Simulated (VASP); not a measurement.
# Ti2Ga (P6_3/mmc) in VASP: a series of runs

Ti2Ga is run at these levels: r2SCAN; tasks: single point.

All numbers are computed with VASP 6.6.1; they aren't measurements. Logs are shortened: lines on timing, memory, paths and dates and some standing lists are left out, and cuts for length are marked.

**1. The cell of the first run**

Symmetry: P6_3/mmc, No. 194, hexagonal system. Conventional cell: a = 4.507 Å, b = 4.507 Å, c = 5.452 Å, α = 90.00°, β = 90.00°, γ = 120.00°. Within 3.4 Å of Ti (site symmetry -6m2) lie 5 Ga at 2.60 to 2.73 Å and 6 Ti at 2.94 Å. Ti (site symmetry -3m) has 8 Ti at 2.73 to 2.94 Å and 6 Ga at 2.94 Å within 3.6 Å. Within 3.4 Å of Ga (site symmetry -6m2) lie 11 Ti at 2.60 to 2.94 Å.

**2. Single point, r2SCAN**

POSCAR

```
Ti2Ga
1.0
    4.5070087004      0.0000000000      0.0000000000
   -2.2535043502      3.9031840296      0.0000000000
    0.0000000000      0.0000000000      5.4519585000
Ti Ga
4 2
Direct
    0.3333333333      0.6666666667      0.7500000000
    0.6666666667      0.3333333333      0.2500000000
    0.0000000000      0.0000000000      0.0000000000
    0.0000000000      0.0000000000      0.5000000000
    0.3333333333      0.6666666667      0.2500000000
    0.6666666667      0.3333333333      0.7500000000
```

INCAR.step1

```
SYSTEM = Ti2Ga
PREC     = Accurate       ! precision mode
ENCUT    = 550            ! plane-wave cutoff, eV
ISMEAR   = -1             ! smearing method
SIGMA    = 0.1            ! smearing width, eV
LREAL    = .False.        ! projectors in reciprocal space
LASPH    = .True.         ! aspherical terms in the spheres
NELM     = 120            ! most SCF steps
NBANDS   = 46             ! bands
GGA      = PE             ! functional
ALGO     = Normal         ! electronic algorithm
EDIFF    = 1E-5           ! SCF threshold, eV
LWAVE    = .True.         ! write WAVECAR
LCHARG   = .False.        ! write CHGCAR
GGA_COMPAT= .False.
```

INCAR.step2

```
SYSTEM = Ti2Ga
PREC     = Accurate       ! precision mode
ENCUT    = 550            ! plane-wave cutoff, eV
EDIFF    = 1E-6           ! SCF threshold, eV
ISMEAR   = -1             ! smearing method
SIGMA    = 0.1            ! smearing width, eV
LREAL    = .False.        ! projectors in reciprocal space
LASPH    = .True.         ! aspherical terms in the spheres
NELM     = 120            ! most SCF steps
ALGO     = Normal         ! electronic algorithm
ISIF     = 2              ! what is computed and relaxed
LWAVE    = .False.        ! write WAVECAR
LCHARG   = .False.        ! write CHGCAR
METAGGA  = R2SCAN         ! meta-GGA
LMIXTAU  = .True.       
NBANDS   = 46             ! bands
ISTART   = 1            
GGA_COMPAT= .False.
```

KPOINTS

```
Automatic mesh
0
Gamma
  9 9 6
  0 0 0
```

Potentials or basis: VASP PAW PBE potentials, release 64 (Ti_sv, Ga_d).

The run is started by

```bash
$ cat potpaw_PBE.64/Ti_sv/POTCAR potpaw_PBE.64/Ga_d/POTCAR > POTCAR
$ cp INCAR.step1 INCAR
$ mpirun -np 1 vasp_std > vasp.out
$ cp INCAR.step2 INCAR
$ mpirun -np 1 vasp_std > vasp.out
```

OUTCAR:

```text
SYSTEM = Ti2Ga
   PREC = Accurate
   ENCUT = 550
   EDIFF = 1E-6
   ISMEAR = -1
   LREAL = .False.
   LASPH = .True.
   NELM = 120
   ISIF = 2
   METAGGA = R2SCAN
   ISTART = 1

 ion  position               nearest neighbor table
   1  0.333  0.667  0.750-   6 2.60   6 2.60   6 2.60   5 2.73   5 2.73
   2  0.667  0.333  0.250-   5 2.60   5 2.60   5 2.60   6 2.73   6 2.73
   3  0.000  0.000  0.000-   4 2.73   4 2.73
   4  0.000  0.000  0.500-   3 2.73   3 2.73
   5  0.333  0.667  0.250-   2 2.60   2 2.60   2 2.60   1 2.73   1 2.73
   6  0.667  0.333  0.750-   1 2.60   1 2.60   1 2.60   2 2.73   2 2.73

  LATTYP: Found a hexagonal cell.
 ALAT       =     4.5070087004
 C/A-ratio  =     1.2096622976

  Lattice vectors:

 A1 = (   4.5070087004,   0.0000000000,   0.0000000000)
 A2 = (  -2.2535043502,   3.9031840296,   0.0000000000)
 A3 = (   0.0000000000,   0.0000000000,   5.4519585000)

Analysis of symmetry for initial positions (statically):
=====================================================================
 Subroutine PRICEL returns:
 Original cell was already a primitive cell.

 Routine SETGRP: Setting up the symmetry group for a
 hexagonal supercell.

 Subroutine GETGRP returns: Found 24 space group operations
 (whereof 12 operations were pure point group operations)
 out of a pool of 24 trial point group operations.

The static configuration has the point symmetry D_3d.
 The point group associated with its full space group is D_6h.

Analysis of symmetry for dynamics (positions and initial velocities):
=====================================================================
 Subroutine PRICEL returns:
 Original cell was already a primitive cell.

 Routine SETGRP: Setting up the symmetry group for a
 hexagonal supercell.

 Subroutine GETGRP returns: Found 24 space group operations
 (whereof 12 operations were pure point group operations)
 out of a pool of 24 trial point group operations.

The dynamic configuration has the point symmetry D_3d.
 The point group associated with its full space group is D_6h.

 Subroutine INISYM returns: Found 24 space group operations
 (whereof 12 operations are pure point group operations),
 and found     1 'primitive' translations

----------------------------------------------------------------------------------------

                                     Primitive cell
[... 93 lines left out ...]
   ISPIN  =      1    spin polarized calculation?
   LNONCOLLINEAR =      F non collinear calculations
   LSORBIT =      F    spin-orbit coupling
   LASPH  =      T    aspherical Exc in radial PAW
   ENCUT  =  550.0 eV  40.42 Ry    6.36 a.u.   8.62  8.62 10.43*2*pi/ulx,y,z
   NELM   =    120;   NELMIN=  2; NELMDL=  0     # of ELM steps
   EDIFF  = 0.1E-05   stopping-criterion for ELM
   LREAL  =      F    real-space projection
[... 7 lines left out ...]
   TEBEG  =    0.0;   TEEND  =   0.0 temperature during run
   PSTRESS=    0.0 pullay stress
   NELECT =      74.0000    total number of electrons
   NUPDOWN=      -1.0000    fix difference up-down
   EMIN   =  10.00;   EMAX   =-10.00  energy-range for DOS
   EFERMI =   0.00;   METHOD = LEGACY
   ISMEAR =    -1;   SIGMA  =   0.10  broadening in eV -4-tet -1-fermi 0-gaus
   EFERMI_NEDOS =   21; number of points for ismear=-14 and -15
   IALGO  =     38    algorithm
   IMIX   =      4    mixing-type and parameters
     AMIX     =   0.40;   BMIX     =  1.00
     AMIX_MAG =   1.60;   BMIX_MAG =  1.00
  volume/ion in A,a.u.               =      15.98       107.87
  Fermi-wavevector in a.u.,A,eV,Ry     =   1.501523  2.837468 30.675318  2.254572
  Thomas-Fermi vector in A             =   2.612883
   LORBIT       =      0    0 simple, 1 ext, 2 COOP (PROOUT), +10 PAW based schemes
   METAGGA = R2SCAN    functional components
   LHFCALC =     F    Hartree Fock is set to
   AEXX    =    0.0000 exact exchange contribution
   IVDW    =     0    specifies the selected vdW correction
   LEPSILON=     F    determine dielectric tensor
   LRPA    =     F    only Hartree local field effects (RPA)
 non-spin polarized calculation
  energy-cutoff  :      550.00
  volume of cell :       95.91
 maximum number of plane-waves:      2839
 NGX is ok and might be reduce to    36
   NGX = 17   NGY = 17   NGZ = 21

 number of electron      74.0000001 magnetization

 Free energy of the ion-electron system (eV)
  ---------------------------------------------------
  ext. energy  EPLUGINS =         0.00000000
  ---------------------------------------------------
  free energy    TOTEN  =       -77.55579286 eV

  energy without entropy =      -77.35677021  energy(sigma->0) =      -77.45628153

 E-fermi :   8.2273     XC(G=0): -12.9465

 val. band max:        8.2197748732   @ k =   0.3333   0.3333   0.1667
 cond. band min:       8.2497403326   @ k =   0.3333   0.3333   0.5000
 fundamental gap:      0.0299654593
 Fermi energy:         8.2273214405

 k-point     1 :       0.0000    0.0000    0.0000
  band No.  band energies     occupation
      1     -50.8137      2.00000
      2     -50.7864      2.00000
      3     -50.6445      2.00000
      4     -50.5800      2.00000
      5     -26.2012      2.00000
      6     -26.1143      2.00000
[... 1165 lines left out ...]
     45      10.3936      0.00000
     46      10.7059      0.00000

 [... further k-points ...]

------------------------ aborting loop because EDIFF is reached ----------------------------------------

  FORCE on cell =-STRESS in cart. coord.  units (eV):
  Direction    XX          YY          ZZ          XY          YZ          ZX
  --------------------------------------------------------------------------------------
  -------------------------------------------------------------------------------------
  Total        0.2244718      0.2244718      0.2279796      0.0000000     -0.0000000      0.0000000
  in kB        3.7498366      3.7498366      3.8084361      0.0000000     -0.0000000      0.0000000
  external PRESSURE =       3.7693698 kB  Pullay stress =       0.0000000 kB

 VOLUME and BASIS-vectors are now :
 -----------------------------------------------------------------------------
  energy-cutoff  :      550.00
  volume of cell :       95.91
      direct lattice vectors                 reciprocal lattice vectors
     4.507008700  0.000000000  0.000000000     0.221876652  0.128100545  0.000000000
    -2.253504350  3.903184030  0.000000000     0.000000000  0.256201089  0.000000000
     0.000000000  0.000000000  5.451958500     0.000000000  0.000000000  0.183420325

 POSITION                                       TOTAL-FORCE (eV/Angst)
 -----------------------------------------------------------------------------------
     -0.00000      2.60212      4.08897        -0.000000     -0.000000     -0.000000
      2.25350      1.30106      1.36299         0.000000      0.000000     -0.000000
      0.00000      0.00000      0.00000         0.000000      0.000000     -0.000000
      0.00000      0.00000      2.72598         0.000000      0.000000     -0.000000
     -0.00000      2.60212      1.36299         0.000000     -0.000000      0.000000
      2.25350      1.30106      4.08897        -0.000000      0.000000     -0.000000
 -----------------------------------------------------------------------------------
    total drift:                               -0.000000     -0.000000     -0.000000

  FREE ENERGIE OF THE ION-ELECTRON SYSTEM (eV)
  ---------------------------------------------------
  free  energy   TOTEN  =       -77.5557928550 eV

  energy  without entropy=      -77.3567702074  energy(sigma->0) =      -77.45628153
```

OUTCAR.step1:

```text
SYSTEM = Ti2Ga
   PREC = Accurate
   ENCUT = 550
   ISMEAR = -1
   LREAL = .False.
   LASPH = .True.
[... 1415 lines left out ...]
      0.00000      0.00000      2.72598         0.000000      0.000000      0.000000
     -0.00000      2.60212      1.36299         0.000000      0.000000      0.000000
      2.25350      1.30106      4.08897         0.000000     -0.000000     -0.000000
 -----------------------------------------------------------------------------------
    total drift:                               -0.000000     -0.000000     -0.000000

  FREE ENERGIE OF THE ION-ELECTRON SYSTEM (eV)
  ---------------------------------------------------
  free  energy   TOTEN  =       -39.6638400065 eV

  energy  without entropy=      -39.4399341519  energy(sigma->0) =      -39.55188708
```

OSZICAR.step1:

```text
N       E                     dE             d eps       ncg     rms          rms(c)
DAV:   1     0.910434873431E+03    0.91043E+03   -0.37005E+04  4444   0.261E+03
DAV:   2     0.982517267048E+02   -0.81218E+03   -0.79658E+03  4424   0.695E+02
DAV:   3    -0.274089414146E+02   -0.12566E+03   -0.12186E+03  5754   0.220E+02
DAV:   4    -0.440579171060E+02   -0.16649E+02   -0.16351E+02  6856   0.667E+01
DAV:   5    -0.450533508583E+02   -0.99543E+00   -0.99349E+00  6606   0.140E+01    0.186E+01
DAV:   6    -0.396116885674E+02    0.54417E+01   -0.29798E+01  5848   0.323E+01    0.377E+00
DAV:   7    -0.396596003652E+02   -0.47912E-01   -0.22788E+00  6346   0.105E+01    0.315E+00
DAV:   8    -0.396878404706E+02   -0.28240E-01   -0.56088E-01  6532   0.690E+00    0.274E+00
DAV:   9    -0.396611024564E+02    0.26738E-01   -0.40371E-01  5934   0.451E+00    0.848E-01
DAV:  10    -0.396624260017E+02   -0.13235E-02   -0.56312E-02  6064   0.210E+00    0.211E-01
DAV:  11    -0.396636838201E+02   -0.12578E-02   -0.96201E-03  6360   0.663E-01    0.814E-02
DAV:  12    -0.396638481079E+02   -0.16429E-03   -0.70394E-04  6206   0.188E-01    0.309E-02
DAV:  13    -0.396638361248E+02    0.11983E-04   -0.93415E-05  5616   0.730E-02    0.185E-02
DAV:  14    -0.396638400065E+02   -0.38816E-05   -0.20413E-05  3904   0.381E-02
   1 F= -.39663840E+02 E0= -.39551887E+02  d E =-.223906E+00
```

Run time: 12 min. Hardware: 1 thread of AMD EPYC 9R45 (Zen 5), shared host; peak memory 0.32 GiB.

What came out:

```
Free energy            : -77.5558 eV
Pressure               : 0.4 GPa
Band gap on the k mesh : zero (bands 37 and 38 overlap by 0.91 eV)
```

Caveat: the PAW data sets were made with another functional, which shifts forces and pressure a little.

**3. Single point, r2SCAN**

This run uses another cell than the first one, of 16.30 Å³/atom.

Changes to POSCAR since step 2:

```diff
@@ -2,5 +2,5 @@
 1.0
-    4.5070087004      0.0000000000      0.0000000000
-   -2.2535043502      3.9031840296      0.0000000000
-    0.0000000000      0.0000000000      5.4519585000
+    4.5368573136      0.0000000029      0.0000000000
+   -2.2684286593      3.9290336855      0.0000000000
+    0.0000000000      0.0000000000      5.4880652400
 Ti Ga
```

INCAR.step1

```
SYSTEM = Ti2Ga
ALGO     = Normal         ! electronic algorithm
EDIFF    = 1E-5           ! SCF threshold, eV
ENCUT    = 550            ! plane-wave cutoff, eV
GGA      = PE             ! functional
GGA_COMPAT= .FALSE.      
ISMEAR   = -1             ! smearing method
LASPH    = .TRUE.         ! aspherical terms in the spheres
LCHARG   = .FALSE.        ! write CHGCAR
LREAL    = .FALSE.        ! projectors in reciprocal space
LWAVE    = .TRUE.         ! write WAVECAR
NBANDS   = 46             ! bands
NELM     = 120            ! most SCF steps
PREC     = Accurate       ! precision mode
SIGMA    = 0.1            ! smearing width, eV
```

INCAR.step2

```
SYSTEM = Ti2Ga
ALGO     = Normal         ! electronic algorithm
EDIFF    = 1E-6           ! SCF threshold, eV
ENCUT    = 550            ! plane-wave cutoff, eV
GGA_COMPAT= .FALSE.      
ISIF     = 2              ! what is computed and relaxed
ISMEAR   = -1             ! smearing method
ISTART   = 1            
LASPH    = .TRUE.         ! aspherical terms in the spheres
LCHARG   = .FALSE.        ! write CHGCAR
LMIXTAU  = .TRUE.       
LREAL    = .FALSE.        ! projectors in reciprocal space
LWAVE    = .FALSE.        ! write WAVECAR
METAGGA  = R2SCAN         ! meta-GGA
NBANDS   = 46             ! bands
NELM     = 120            ! most SCF steps
PREC     = Accurate       ! precision mode
SIGMA    = 0.1            ! smearing width, eV
```

KPOINTS

```
k-points
0
G
  9 9 6
  0 0 0
```

Potentials or basis: VASP PAW PBE potentials, release 64 (Ti_sv, Ga_d).

The run is started by

```bash
$ cat potpaw_PBE.64/Ti_sv/POTCAR potpaw_PBE.64/Ga_d/POTCAR > POTCAR
$ cp INCAR.step1 INCAR
$ mpirun -np 1 vasp_std > vasp.out
$ cp INCAR.step2 INCAR
$ mpirun -np 1 vasp_std > vasp.out
```

It took 12 min on 1 thread of AMD EPYC 9R45 (Zen 5), shared host; peak memory 0.32 GiB.

Results (log left out):

```yaml
Free_energy: -77.5453 eV
Pressure: -2.1 GPa
Band_gap_on_the_k_mesh: zero (bands 37 and 38 overlap by 0.90 eV)
```

Stress tensor (GPa, compression positive):
```
-2.23  0.00  0.00
 0.00 -2.23  0.00
 0.00  0.00 -1.96
```

Levels at points of the mesh, in eV from the Fermi level:
```
           k point  band 34  band 35  band 36  band 37  band 38  band 39  band 40  band 41  band 42  band 43
(0.00, 0.00, 0.00)    -1.20    -0.86    -0.86    -0.69    -0.69     1.56     1.56     1.86     2.55     2.68
(0.00, 0.00, 0.50)    -1.67    -0.44    -0.44    -0.44    -0.44     1.36     1.36     2.43     2.43     2.43
```

Caveat: the PAW data sets were made with another functional, which shifts forces and pressure a little.

The gap in the log of VASP goes by the Fermi energy; the results here count the filled bands.